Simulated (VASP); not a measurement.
# NbAu2 (P6/mmm) in VASP: a series of runs

The runs below take NbAu2 through single point, relaxation of shape and atoms at fixed volume, relaxation of cell and atoms, with r2SCAN.

Everything below comes from runs of VASP 6.6.1. Logs are shortened: lines on timing, memory, paths and dates and some standing lists are left out, and cuts for length are marked.

**1. The cell of the first run**

It takes space group P6/mmm (No. 191, hexagonal). Conventional cell: a = 4.755 Å, b = 4.755 Å, c = 2.795 Å, α = 90.00°, β = 90.00°, γ = 120.00°. Within 3.7 Å of Nb (site symmetry 6/mmm) lie 2 Nb at 2.79 Å and 12 Au at 3.08 Å. Au (site symmetry -6m2) has 5 Au at 2.75 to 2.79 Å and 6 Nb at 3.08 Å within 3.6 Å.

**2. Single point, r2SCAN (18.24 Å³/atom)**

POSCAR

```
NbAu2
1.0
    4.7549884379      0.0000000000      0.0000000000
   -2.3774942190      4.1179407820      0.0000000000
    0.0000000000      0.0000000000      2.7945388922
Nb Au
1 2
Direct
    0.0000000000      0.0000000000      0.0000000000
    0.3333333333      0.6666666667      0.5000000000
    0.6666666667      0.3333333333      0.5000000000
```

INCAR.step1

```
SYSTEM = NbAu2
PREC     = Accurate       ! precision mode
ENCUT    = 520            ! plane-wave cutoff, eV
ISMEAR   = 0              ! smearing method
SIGMA    = 0.1            ! smearing width, eV
LREAL    = .FALSE.        ! projectors in reciprocal space
LASPH    = .TRUE.         ! aspherical terms in the spheres
NELM     = 80             ! most SCF steps
NBANDS   = 24             ! bands
GGA      = PE             ! functional
ALGO     = Normal         ! electronic algorithm
EDIFF    = 1E-4           ! SCF threshold, eV
LWAVE    = .TRUE.         ! write WAVECAR
LCHARG   = .FALSE.        ! write CHGCAR
```

INCAR.step2

```
SYSTEM = NbAu2
PREC     = Accurate       ! precision mode
ENCUT    = 520            ! plane-wave cutoff, eV
EDIFF    = 1E-7           ! SCF threshold, eV
ISMEAR   = 0              ! smearing method
SIGMA    = 0.1            ! smearing width, eV
LREAL    = .FALSE.        ! projectors in reciprocal space
LASPH    = .TRUE.         ! aspherical terms in the spheres
NELM     = 80             ! most SCF steps
ALGO     = Normal         ! electronic algorithm
ISIF     = 2              ! what is computed and relaxed
LWAVE    = .FALSE.        ! write WAVECAR
LCHARG   = .FALSE.        ! write CHGCAR
METAGGA  = R2SCAN         ! meta-GGA
LMIXTAU  = .TRUE.       
NBANDS   = 24             ! bands
ISTART   = 1
```

KPOINTS

```
Automatic mesh
0
G
  12 12 16
  0 0 0
```

Potentials or basis: VASP PAW PBE potentials, release 64 (Nb_sv, Au).

Started as:

```bash
> cat potpaw_PBE.64/Nb_sv/POTCAR potpaw_PBE.64/Au/POTCAR > POTCAR
> cp INCAR.step1 INCAR
> mpirun -np 1 vasp_std > vasp.out
> cp INCAR.step2 INCAR
> mpirun -np 1 vasp_std > vasp.out
```

OUTCAR:

```text
SYSTEM = NbAu2
   PREC = Accurate
   ENCUT = 520
   EDIFF = 1E-7
   ISMEAR = 0
   LREAL = .FALSE.
   LASPH = .TRUE.
   NELM = 80
   ISIF = 2
   METAGGA = R2SCAN
   ISTART = 1

 ion  position               nearest neighbor table
   1  0.000  0.000  0.000-   2 3.08   3 3.08   2 3.08   3 3.08   3 3.08   3 3.08   2 3.08   2 3.08
                             3 3.08   3 3.08   2 3.08   2 3.08
   2  0.333  0.667  0.500-   3 2.75   3 2.75   3 2.75   1 3.08   1 3.08   1 3.08   1 3.08   1 3.08
                             1 3.08
   3  0.667  0.333  0.500-   2 2.75   2 2.75   2 2.75   1 3.08   1 3.08   1 3.08   1 3.08   1 3.08
                             1 3.08

  LATTYP: Found a hexagonal cell.
 ALAT       =     4.7549884379
 C/A-ratio  =     0.5877067692

  Lattice vectors:

 A1 = (   4.7549884379,   0.0000000000,   0.0000000000)
 A2 = (  -2.3774942190,   4.1179407820,   0.0000000000)
 A3 = (   0.0000000000,   0.0000000000,   2.7945388922)

Analysis of symmetry for initial positions (statically):
=====================================================================
 Subroutine PRICEL returns:
 Original cell was already a primitive cell.

 Routine SETGRP: Setting up the symmetry group for a
 hexagonal supercell.

 Subroutine GETGRP returns: Found 24 space group operations
 (whereof 24 operations were pure point group operations)
 out of a pool of 24 trial point group operations.

The static configuration has the point symmetry D_6h.

Analysis of symmetry for dynamics (positions and initial velocities):
=====================================================================
 Subroutine PRICEL returns:
 Original cell was already a primitive cell.

 Routine SETGRP: Setting up the symmetry group for a
 hexagonal supercell.

 Subroutine GETGRP returns: Found 24 space group operations
 (whereof 24 operations were pure point group operations)
 out of a pool of 24 trial point group operations.

The dynamic configuration has the point symmetry D_6h.

 Subroutine INISYM returns: Found 24 space group operations
 (whereof 24 operations are pure point group operations),
 and found     1 'primitive' translations

----------------------------------------------------------------------------------------

                                     Primitive cell

  volume of cell :      54.7192

  direct lattice vectors                    reciprocal lattice vectors
     4.754988438  0.000000000  0.000000000     0.210305454  0.121419910  0.000000000
    -2.377494219  4.117940782  0.000000000     0.000000000  0.242839820  0.000000000
     0.000000000  0.000000000  2.794538892     0.000000000  0.000000000  0.357840788

  length of vectors
     4.754988438  4.754988438  2.794538892     0.242839820  0.242839820  0.357840788

  position of ions in fractional coordinates (direct lattice)
     0.000000000  0.000000000  0.000000000
     0.333333333  0.666666667  0.500000000
     0.666666667  0.333333333  0.500000000

  ion indices of the primitive-cell ions
   primitive index   ion index
                 1           1
                 2           2
                 3           3

----------------------------------------------------------------------------------------

 KPOINTS: Automatic mesh

Automatic generation of k-mesh.
 Grid dimensions read from file:
 generate k-points for:   12   12   16

 Generating k-lattice:

  Cartesian coordinates                     Fractional coordinates (reciprocal lattice)
     0.017525454  0.010118326  0.000000000     0.083333333  0.000000000  0.000000000
     0.000000000  0.020236652  0.000000000     0.000000000  0.083333333  0.000000000
     0.000000000  0.000000000  0.022365049     0.000000000  0.000000000  0.062500000

  Length of vectors
     0.020236652  0.020236652  0.022365049

  Shift w.r.t. Gamma in fractional coordinates (k-lattice)
     0.000000000  0.000000000  0.000000000

 Subroutine IBZKPT returns following result:
 ===========================================

 Found    171 irreducible k-points:

 Following reciprocal coordinates:
            Coordinates               Weight
  0.000000  0.000000  0.000000      1.000000
  0.083333  0.000000  0.000000      6.000000
  0.166667  0.000000  0.000000      6.000000
  0.250000  0.000000  0.000000      6.000000
  0.333333 -0.000000  0.000000      6.000000
  0.416667 -0.000000  0.000000      6.000000
[... 16 lines left out ...]
  0.250000  0.000000  0.062500     12.000000
  0.333333 -0.000000  0.062500     12.000000
 [... further k-points ...]
   k-points           NKPTS =    171   k-points in BZ     NKDIM =    171   number of bands    NBANDS=     24
   number of dos      NEDOS =    301   number of ions     NIONS =      3
   total plane-waves  NPLWV =  31104
   dimension x,y,z NGX =    36 NGY =   36 NGZ =   24
   dimension x,y,z NGXF=    72 NGYF=   72 NGZF=   48
   ions per type =               1   2
   NGX,Y,Z   is equivalent  to a cutoff of  12.59, 12.59, 14.28 a.u.
   NGXF,Y,Z  is equivalent  to a cutoff of  25.17, 25.17, 28.55 a.u.
 SYSTEM =  NbAu2
   PREC   = accura    normal or accurate (medium, high low for compatibility)
   ISTART =      1    job   : 0-new  1-cont  2-samecut
   ICHARG =      0    charge: 1-file 2-atom 10-const
   ISPIN  =      1    spin polarized calculation?
   LNONCOLLINEAR =      F non collinear calculations
   LSORBIT =      F    spin-orbit coupling
   LASPH  =      T    aspherical Exc in radial PAW
   ENCUT  =  520.0 eV  38.22 Ry    6.18 a.u.   8.84  8.84  5.20*2*pi/ulx,y,z
   NELM   =     80;   NELMIN=  2; NELMDL=  0     # of ELM steps
   EDIFF  = 0.1E-06   stopping-criterion for ELM
   LREAL  =      F    real-space projection
   EDIFFG = 0.1E-05   stopping-criterion for IOM
   NSW    =      0    number of steps for IOM
   IBRION =     -1    ionic relax: 0-MD 1-quasi-New 2-CG
   NFREE  =      0    steps in history (QN), initial steepest desc. (CG)
   ISIF   =      2    stress and relaxation
   ISYM   =      2    0-nonsym 1-usesym 2-fastsym
   POTIM  = 0.5000    time-step for ionic-motion
   TEBEG  =    0.0;   TEEND  =   0.0 temperature during run
   PSTRESS=    0.0 pullay stress
   NELECT =      35.0000    total number of electrons
   NUPDOWN=      -1.0000    fix difference up-down
   EMIN   =  10.00;   EMAX   =-10.00  energy-range for DOS
   EFERMI =   0.00;   METHOD = LEGACY
   ISMEAR =     0;   SIGMA  =   0.10  broadening in eV -4-tet -1-fermi 0-gaus
   EFERMI_NEDOS =   21; number of points for ismear=-14 and -15
   IALGO  =     38    algorithm
   IMIX   =      4    mixing-type and parameters
     AMIX     =   0.40;   BMIX     =  1.00
     AMIX_MAG =   1.60;   BMIX_MAG =  1.00
  volume/ion in A,a.u.               =      18.24       123.09
  Fermi-wavevector in a.u.,A,eV,Ry     =   1.410536  2.665527 27.070324  1.989613
  Thomas-Fermi vector in A             =   2.532480
   LORBIT       =      0    0 simple, 1 ext, 2 COOP (PROOUT), +10 PAW based schemes
   METAGGA = R2SCAN    functional components
   LHFCALC =     F    Hartree Fock is set to
   AEXX    =    0.0000 exact exchange contribution
   IVDW    =     0    specifies the selected vdW correction
   LEPSILON=     F    determine dielectric tensor
   LRPA    =     F    only Hartree local field effects (RPA)
 non-spin polarized calculation
 Gauss-broadening in eV      SIGMA  =   0.10
  energy-cutoff  :      520.00
  volume of cell :       54.72
 maximum number of plane-waves:      1498
 NGX is ok and might be reduce to    36
   NGX = 17   NGY = 17   NGZ = 11

 number of electron      35.0000001 magnetization

 Free energy of the ion-electron system (eV)
  ---------------------------------------------------
  ext. energy  EPLUGINS =         0.00000000
  ---------------------------------------------------
  free energy    TOTEN  =      -126.43126025 eV

  energy without entropy =     -126.42431770  energy(sigma->0) =     -126.42778897

 E-fermi :   9.9687     XC(G=0): -13.3873

 val. band max:        9.9640601666   @ k =   0.3333   0.1667   0.4375
 cond. band min:       9.9689145349   @ k =   0.0833   0.0000   0.3125
 fundamental gap:      0.0048543683
 Fermi energy:         9.9686851883

 k-point     1 :       0.0000    0.0000    0.0000
  band No.  band energies     occupation
      1     -47.6829      2.00000
      2     -23.0833      2.00000
      3     -23.0833      2.00000
      4     -22.1673      2.00000
      5       0.4259      2.00000
      6       2.8701      2.00000
[... 16 lines left out ...]
     23      15.7378      0.00000
     24      17.0212      0.00000

 k-point     2 :       0.0833    0.0000    0.0000
  band No.  band energies     occupation
      1     -47.6829      2.00000
      2     -23.0839      2.00000
      3     -23.0833      2.00000
      4     -22.1673      2.00000
      5       0.5073      2.00000
      6       2.8933      2.00000
[... 16 lines left out ...]
     23      15.0375      0.00000
     24      17.3653      0.00000

 k-point     3 :       0.1667    0.0000    0.0000
  band No.  band energies     occupation
      1     -47.6828      2.00000
      2     -23.0854      2.00000
      3     -23.0834      2.00000
      4     -22.1673      2.00000
      5       0.7440      2.00000
      6       2.9620      2.00000
[... 16 lines left out ...]
     23      13.9685      0.00000
     24      17.6433      0.00000

 k-point     4 :       0.2500    0.0000    0.0000
  band No.  band energies     occupation
      1     -47.6827      2.00000
      2     -23.0873      2.00000
      3     -23.0834      2.00000
      4     -22.1674      2.00000
      5       1.1119      2.00000
      6       3.0732      2.00000
[... 16 lines left out ...]
     23      14.1957      0.00000
     24      18.1306      0.00000

 k-point     5 :       0.3333   -0.0000    0.0000
  band No.  band energies     occupation
      1     -47.6826      2.00000
      2     -23.0893      2.00000
      3     -23.0834      2.00000
      4     -22.1675      2.00000
      5       1.5634      2.00000
      6       2.9212      2.00000
[... 451 lines left out ...]
 k-point    22 :       0.1667    0.0000    0.0625
  band No.  band energies     occupation
      1     -47.6775      2.00000
      2     -23.0802      2.00000
      3     -23.0783      2.00000
      4     -22.2138      2.00000
      5       0.8448      2.00000
      6       3.0384      2.00000
[... 16 lines left out ...]
     23      14.2424      0.00000
     24      17.6442      0.00000

 k-point    23 :       0.2500    0.0000    0.0625
  band No.  band energies     occupation
      1     -47.6774      2.00000
      2     -23.0822      2.00000
      3     -23.0783      2.00000
      4     -22.2139      2.00000
      5       1.2111      2.00000
      6       3.1432      2.00000
[... 16 lines left out ...]
     23      14.2753      0.00000
     24      18.1596      0.00000

 k-point    24 :       0.3333   -0.0000    0.0625
  band No.  band energies     occupation
      1     -47.6773      2.00000
      2     -23.0841      2.00000
      3     -23.0784      2.00000
      4     -22.2139      2.00000
      5       1.6624      2.00000
      6       2.9964      2.00000
[... 16 lines left out ...]
     23      14.8418      0.00000
     24      18.9999      0.00000

 [... further k-points ...]
[... 5 lines left out ...]
  --------------------------------------------------------------------------------------
  -------------------------------------------------------------------------------------
  Total       -3.3364332     -3.3364332     -3.2827611      0.0000000      0.0000000      0.0000000
  in kB      -97.6907177    -97.6907177    -96.1191976      0.0000000      0.0000000      0.0000000
  external PRESSURE =     -97.1668776 kB  Pullay stress =       0.0000000 kB

 VOLUME and BASIS-vectors are now :
 -----------------------------------------------------------------------------
  energy-cutoff  :      520.00
  volume of cell :       54.72
      direct lattice vectors                 reciprocal lattice vectors
     4.754988438  0.000000000  0.000000000     0.210305454  0.121419910  0.000000000
    -2.377494219  4.117940782  0.000000000     0.000000000  0.242839820  0.000000000
     0.000000000  0.000000000  2.794538892     0.000000000  0.000000000  0.357840788

 POSITION                                       TOTAL-FORCE (eV/Angst)
 -----------------------------------------------------------------------------------
      0.00000      0.00000      0.00000        -0.000000      0.000000     -0.000000
     -0.00000      2.74529      1.39727        -0.000000      0.000000      0.000000
      2.37749      1.37265      1.39727         0.000000     -0.000000     -0.000000
 -----------------------------------------------------------------------------------
    total drift:                                0.000000      0.000000     -0.000000

  FREE ENERGIE OF THE ION-ELECTRON SYSTEM (eV)
  ---------------------------------------------------
  free  energy   TOTEN  =      -126.4312602469 eV

  energy  without entropy=     -126.4243176973  energy(sigma->0) =     -126.42778897
```

It took 6 min on 1 thread of Intel Xeon 6975P-C (Granite Rapids), shared host; peak memory 0.34 GiB.

What came out:

| Quantity | Value |
| --- | --- |
| Free energy | -126.4313 eV |
| Pressure | -9.7 GPa |
| Band gap on the k mesh | zero (an odd number of electrons rules out a gap without spin polarisation) |

Levels at points of the mesh, in eV from the Fermi level:
```tsv
k point	band 15	band 16	band 17	band 18	band 19	band 20	band 21	band 22
(0.00, 0.00, 0.00)	-3.43	-2.46	-1.98	-1.98	2.53	2.68	2.68	5.77
(0.50, 0.00, 0.00)	-3.20	-2.95	-2.27	-0.61	0.56	0.62	2.41	2.74
(0.00, 0.00, 0.50)	-2.04	0.03	0.03	0.16	1.54	1.54	5.61	5.69
(0.50, 0.00, 0.50)	-2.25	-1.14	-0.75	0.62	0.72	1.20	2.52	4.11
```

Caveat: the cell stands under tension; the PAW data sets were made with another functional, which shifts forces and pressure a little; spin-orbit coupling is left out, which moves the levels of the heavy elements.

(Part 1 of 3 ends here.)
